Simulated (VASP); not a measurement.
# Cs8InGe7Cl24 (a cell with a defect) in VASP: single point with LDA

Aim: the single point of Cs8InGe7Cl24 (a cell with a defect) with LDA.

All numbers are computed with VASP 6.6.1; they aren't measurements. Logs are shortened: lines on timing, memory, paths and dates and some standing lists are left out, and cuts for length are marked.

### 1 Starting point

The cell holds a defect, 40 atoms: a = 10.924 Å, b = 10.924 Å, c = 10.924 Å, α = 89.55°, β = 89.55°, γ = 89.55°.

The cell was built by a generator and needn't be a form met in nature.

### 2 Single point, LDA

Contents of INCAR:

```
ALGO = Normal
EDIFF = 1E-6
ENCUT = 520
ISIF = 2
ISMEAR = 0
KPAR = 2
LASPH = T
LCHARG = F
LREAL = Auto
LWAVE = F
NBANDS = 202
NCORE = 2
NELECT = 352.0
NELM = 80
PREC = Accurate
SIGMA = 0.01
```

Contents of KPOINTS:

```
k-points
0
Gamma
  2 2 2
```

Contents of POSCAR:

```
Cs8InGe7Cl24
1.0
    7.6936327814      4.4419209574      6.3566010672
   -7.6936327814      4.4419209574      6.3566010672
    0.0000000000     -8.8838419148      6.3566010672
Cs In Ge Cl
8 1 7 24
Direct
    0.4661639896      0.4661639896      0.4661639896
    0.4958312993      0.4958312993      1.0226711340
    0.4958312993      1.0226711340      0.4958312993
    0.4971032579      1.0128787036      1.0128787036
    1.0226711340      0.4958312993      0.4958312993
    1.0128787036      0.4971032579      1.0128787036
    1.0128787036      1.0128787036      0.4971032579
    0.9748190951      0.9748190951      0.9748190951
    0.2364415635      0.2364415635      0.2364415635
    0.2608344061      0.2608344061      0.7435460757
    0.2608344061      0.7435460757      0.2608344061
    0.2553415422      0.7616522118      0.7616522118
    0.7435460757      0.2608344061      0.2608344061
    0.7616522118      0.2553415422      0.7616522118
    0.7616522118      0.7616522118      0.2553415422
    0.7543860534      0.7543860534      0.7543860534
    0.2436409846      0.2436409846      0.4966770898
    0.2769220468      0.2769220468      0.9682509230
    0.2496579979      0.7251423488      0.4784564563
    0.2284663196      0.7508504247      0.9775234711
    0.7251423488      0.2496579979      0.4784564563
    0.7508504247      0.2284663196      0.9775234711
    0.7748859123      0.7748859123      0.4702038192
    0.7467555229      0.7467555229      0.9713992848
    0.2436409846      0.4966770898      0.2436409846
    0.2496579979      0.4784564563      0.7251423488
    0.2769220468      0.9682509230      0.2769220468
    0.2284663196      0.9775234711      0.7508504247
    0.7251423488      0.4784564563      0.2496579979
    0.7748859123      0.4702038192      0.7748859123
    0.7508504247      0.9775234711      0.2284663196
    0.7467555229      0.9713992848      0.7467555229
    0.4966770898      0.2436409846      0.2436409846
    0.4784564563      0.2496579979      0.7251423488
    0.4784564563      0.7251423488      0.2496579979
    0.4702038192      0.7748859123      0.7748859123
    0.9682509230      0.2769220468      0.2769220468
    0.9775234711      0.2284663196      0.7508504247
    0.9775234711      0.7508504247      0.2284663196
    0.9713992848      0.7467555229      0.7467555229
```

Potentials or basis: VASP PAW LDA potentials, release 64 (Cs_sv, In_d, Ge_d, Cl).

Started as:

```console
cat potpaw_LDA.64/Cs_sv/POTCAR potpaw_LDA.64/In_d/POTCAR potpaw_LDA.64/Ge_d/POTCAR potpaw_LDA.64/Cl/POTCAR > POTCAR
mpirun -np 4 vasp_std > vasp.out
```

OUTCAR:

```text
EDIFF = 1E-6
   ENCUT = 520
   ISIF = 2
   ISMEAR = 0
   LASPH = T
   LREAL = Auto
   NELECT = 352.0
   NELM = 80
   PREC = Accurate

 ion  position               nearest neighbor table
   1  0.466  0.466  0.466-
   2  0.496  0.496  0.023-
   3  0.496  0.023  0.496-
   4  0.497  0.013  0.013-
   5  0.023  0.496  0.496-
   6  0.013  0.497  0.013-
   7  0.013  0.013  0.497-
   8  0.975  0.975  0.975-
   9  0.236  0.236  0.236-  25 2.85  33 2.85  17 2.85  27 2.99  37 2.99  18 2.99
  10  0.261  0.261  0.744-  26 2.39  34 2.39  18 2.47  17 2.71
  11  0.261  0.744  0.261-  35 2.39  19 2.39  27 2.47  25 2.71
  12  0.255  0.762  0.762-  36 2.36  28 2.38  20 2.38
  13  0.744  0.261  0.261-  29 2.39  21 2.39  37 2.47  33 2.71
  14  0.762  0.255  0.762-  30 2.36  38 2.38  22 2.38
  15  0.762  0.762  0.255-  23 2.36  31 2.38  39 2.38
  16  0.754  0.754  0.754-  32 2.37  40 2.37  24 2.37
  17  0.244  0.244  0.497-  10 2.71   9 2.85
  18  0.277  0.277  0.968-  10 2.47   9 2.99
  19  0.250  0.725  0.478-  11 2.39
  20  0.228  0.751  0.978-  12 2.38
  21  0.725  0.250  0.478-  13 2.39
  22  0.751  0.228  0.978-  14 2.38
  23  0.775  0.775  0.470-  15 2.36
  24  0.747  0.747  0.971-  16 2.37
  25  0.244  0.497  0.244-  11 2.71   9 2.85
  26  0.250  0.478  0.725-  10 2.39
  27  0.277  0.968  0.277-  11 2.47   9 2.99
  28  0.228  0.978  0.751-  12 2.38
  29  0.725  0.478  0.250-  13 2.39
  30  0.775  0.470  0.775-  14 2.36
  31  0.751  0.978  0.228-  15 2.38
  32  0.747  0.971  0.747-  16 2.37
  33  0.497  0.244  0.244-  13 2.71   9 2.85
  34  0.478  0.250  0.725-  10 2.39
  35  0.478  0.725  0.250-  11 2.39
  36  0.470  0.775  0.775-  12 2.36
  37  0.968  0.277  0.277-  13 2.47   9 2.99
  38  0.978  0.228  0.751-  14 2.38
  39  0.978  0.751  0.228-  15 2.38
  40  0.971  0.747  0.747-  16 2.37

  LATTYP: Found a trigonal (rhomboedric) cell.
 ALAT       =    10.9237825086
 COS(alpha) =     0.0079197291

  Lattice vectors:

 A1 = (   7.6936327814,   4.4419209574,   6.3566010672)
 A2 = (  -7.6936327814,   4.4419209574,   6.3566010672)
 A3 = (   0.0000000000,  -8.8838419148,   6.3566010672)

Analysis of symmetry for initial positions (statically):
=====================================================================
 Subroutine PRICEL returns:
 Original cell was already a primitive cell.
[... 178 lines left out ...]
   LREAL  =      T    real-space projection
   EDIFFG = 0.1E-04   stopping-criterion for IOM
   NSW    =      0    number of steps for IOM
   IBRION =     -1    ionic relax: 0-MD 1-quasi-New 2-CG
   NFREE  =      0    steps in history (QN), initial steepest desc. (CG)
   ISIF   =      2    stress and relaxation
   ISYM   =      2    0-nonsym 1-usesym 2-fastsym
   POTIM  = 0.5000    time-step for ionic-motion
   TEBEG  =    0.0;   TEEND  =   0.0 temperature during run
   PSTRESS=    0.0 pullay stress
   NELECT =     352.0000    total number of electrons
   NUPDOWN=      -1.0000    fix difference up-down
   EMIN   =  10.00;   EMAX   =-10.00  energy-range for DOS
   EFERMI =   0.00;   METHOD = LEGACY
   ISMEAR =     0;   SIGMA  =   0.01  broadening in eV -4-tet -1-fermi 0-gaus
   EFERMI_NEDOS =   21; number of points for ismear=-14 and -15
   IALGO  =     38    algorithm
   IMIX   =      4    mixing-type and parameters
     AMIX     =   0.40;   BMIX     =  1.00
     AMIX_MAG =   1.60;   BMIX_MAG =  1.00
  volume/ion in A,a.u.               =      32.59       219.89
  Fermi-wavevector in a.u.,A,eV,Ry     =   1.058188  1.999686 15.235289  1.119762
  Thomas-Fermi vector in A             =   2.193488
   LORBIT       =      0    0 simple, 1 ext, 2 COOP (PROOUT), +10 PAW based schemes
   GGA     = CA    functional components
   LHFCALC =     F    Hartree Fock is set to
   AEXX    =    0.0000 exact exchange contribution
   IVDW    =     0    specifies the selected vdW correction
   LEPSILON=     F    determine dielectric tensor
   LRPA    =     F    only Hartree local field effects (RPA)
 non-spin polarized calculation
 Gauss-broadening in eV      SIGMA  =   0.01
  energy-cutoff  :      520.00
  volume of cell :     1303.40
 maximum number of plane-waves:     35126
 NGX is ok and might be reduce to    84
   NGX = 41   NGY = 41   NGZ = 41

 number of electron     352.0000089 magnetization

 Free energy of the ion-electron system (eV)
  ---------------------------------------------------
  ext. energy  EPLUGINS =         0.00000000
  ---------------------------------------------------
  free energy    TOTEN  =      -153.22968676 eV

  energy without entropy =     -153.22968676  energy(sigma->0) =     -153.22968676

 E-fermi :   1.9539     XC(G=0):  -8.3830

 val. band max:        1.8923503327   @ k =   0.0000   0.0000   0.0000
 cond. band min:       3.3010804376   @ k =   0.0000   0.0000   0.0000
 fundamental gap:      1.4087301049
 Fermi energy:         1.9539107607

 k-point     1 :       0.0000    0.0000    0.0000
  band No.  band energies     occupation
      1     -23.5575      2.00000
      2     -23.5575      2.00000
      3     -23.5203      2.00000
      4     -23.5203      2.00000
      5     -23.4984      2.00000
      6     -23.4713      2.00000
[... 753 lines left out ...]
    187       4.9425      0.00000
    188       4.9425      0.00000
 [bands above 188 left out]

------------------------ aborting loop because EDIFF is reached ----------------------------------------

  FORCE on cell =-STRESS in cart. coord.  units (eV):
  Direction    XX          YY          ZZ          XY          YZ          ZX
  --------------------------------------------------------------------------------------
  -------------------------------------------------------------------------------------
  Total       -5.1658391     -5.1658391     -4.7927668      0.0000000      0.0000000      0.0000000
  in kB       -6.3499890     -6.3499890     -5.8913984      0.0000000      0.0000000      0.0000000
  external PRESSURE =      -6.1971255 kB  Pullay stress =       0.0000000 kB

 VOLUME and BASIS-vectors are now :
 -----------------------------------------------------------------------------
  energy-cutoff  :      520.00
  volume of cell :     1303.40
      direct lattice vectors                 reciprocal lattice vectors
     7.693632781  4.441920957  6.356601067     0.064988805  0.037521304  0.052438926
    -7.693632781  4.441920957  6.356601067    -0.064988805  0.037521304  0.052438926
     0.000000000 -8.883841915  6.356601067     0.000000000 -0.075042608  0.052438926

 POSITION                                       TOTAL-FORCE (eV/Angst)
 -----------------------------------------------------------------------------------
      0.00000      0.00000      8.88966        -0.000000     -0.000000      0.018026
      0.00000      4.20348      6.44771        -0.000000      0.009285      0.000736
      3.64032     -2.10174      6.44771         0.008041     -0.004643      0.000736
      3.72545      2.15089      3.32362         0.000799      0.000462     -0.002387
     -3.64032     -2.10174      6.44771        -0.008041     -0.004643      0.000736
     -3.72545      2.15089      3.32362        -0.000799      0.000462     -0.002387
[... 32 lines left out ...]
      1.74394      5.64764     12.43885         0.011658      0.006793      0.010322
      1.72833      0.99785     15.66845         0.012890      0.007442      0.009480
 -----------------------------------------------------------------------------------
    total drift:                                0.000000     -0.000004     -0.009836

  FREE ENERGIE OF THE ION-ELECTRON SYSTEM (eV)
  ---------------------------------------------------
  free  energy   TOTEN  =      -153.2296867555 eV

  energy  without entropy=     -153.2296867555  energy(sigma->0) =     -153.22968676
```

Run time: 11 min. Hardware: 4 MPI ranks of Intel Xeon Platinum 8488C (Sapphire Rapids), shared host; peak memory 0.75 GiB.

What came out:

- Free energy: -153.2297 eV
- Largest force: 0.026 eV/Å
- Band gap on the k mesh: 1.41 eV, direct

Forces in eV/Å, atoms in the order of the input:
```
Cs   0.000  0.000  0.018
Cs   0.000  0.009  0.001
Cs   0.008 -0.005  0.001
Cs   0.001  0.000 -0.002
Cs  -0.008 -0.005  0.001
Cs  -0.001  0.000 -0.002
Cs   0.000 -0.001 -0.002
Cs   0.000  0.000  0.008
In   0.000  0.000 -0.026
Ge   0.000 -0.009 -0.014
Ge  -0.007  0.004 -0.014
Ge   0.008  0.004 -0.021
Ge   0.007  0.004 -0.014
Ge  -0.008  0.004 -0.021
Ge   0.000 -0.009 -0.021
Ge   0.000  0.000 -0.023
Cl   0.000 -0.001  0.000
Cl   0.000 -0.006  0.001
Cl   0.000  0.000  0.006
Cl   0.000 -0.013  0.010
Cl   0.000  0.000  0.006
Cl   0.000 -0.013  0.010
Cl   0.000  0.001  0.002
Cl   0.000 -0.015  0.009
Cl  -0.001  0.001  0.000
Cl   0.000  0.000  0.006
Cl  -0.005  0.003  0.001
Cl  -0.012  0.007  0.010
Cl   0.000  0.000  0.006
Cl   0.001  0.000  0.002
Cl  -0.012  0.007  0.010
Cl  -0.013  0.007  0.009
Cl   0.001  0.001  0.000
Cl   0.000  0.000  0.006
Cl   0.000  0.000  0.006
Cl  -0.001  0.000  0.002
Cl   0.005  0.003  0.001
Cl   0.012  0.007  0.010
Cl   0.012  0.007  0.010
Cl   0.013  0.007  0.009
```

Caveat: the cell carries a net charge on a neutralising background, which shifts energy and pressure; the cell is charged against a uniform background, so pressure and absolute levels hang on convention; spin-orbit coupling is left out, which moves the levels of the heavy elements.
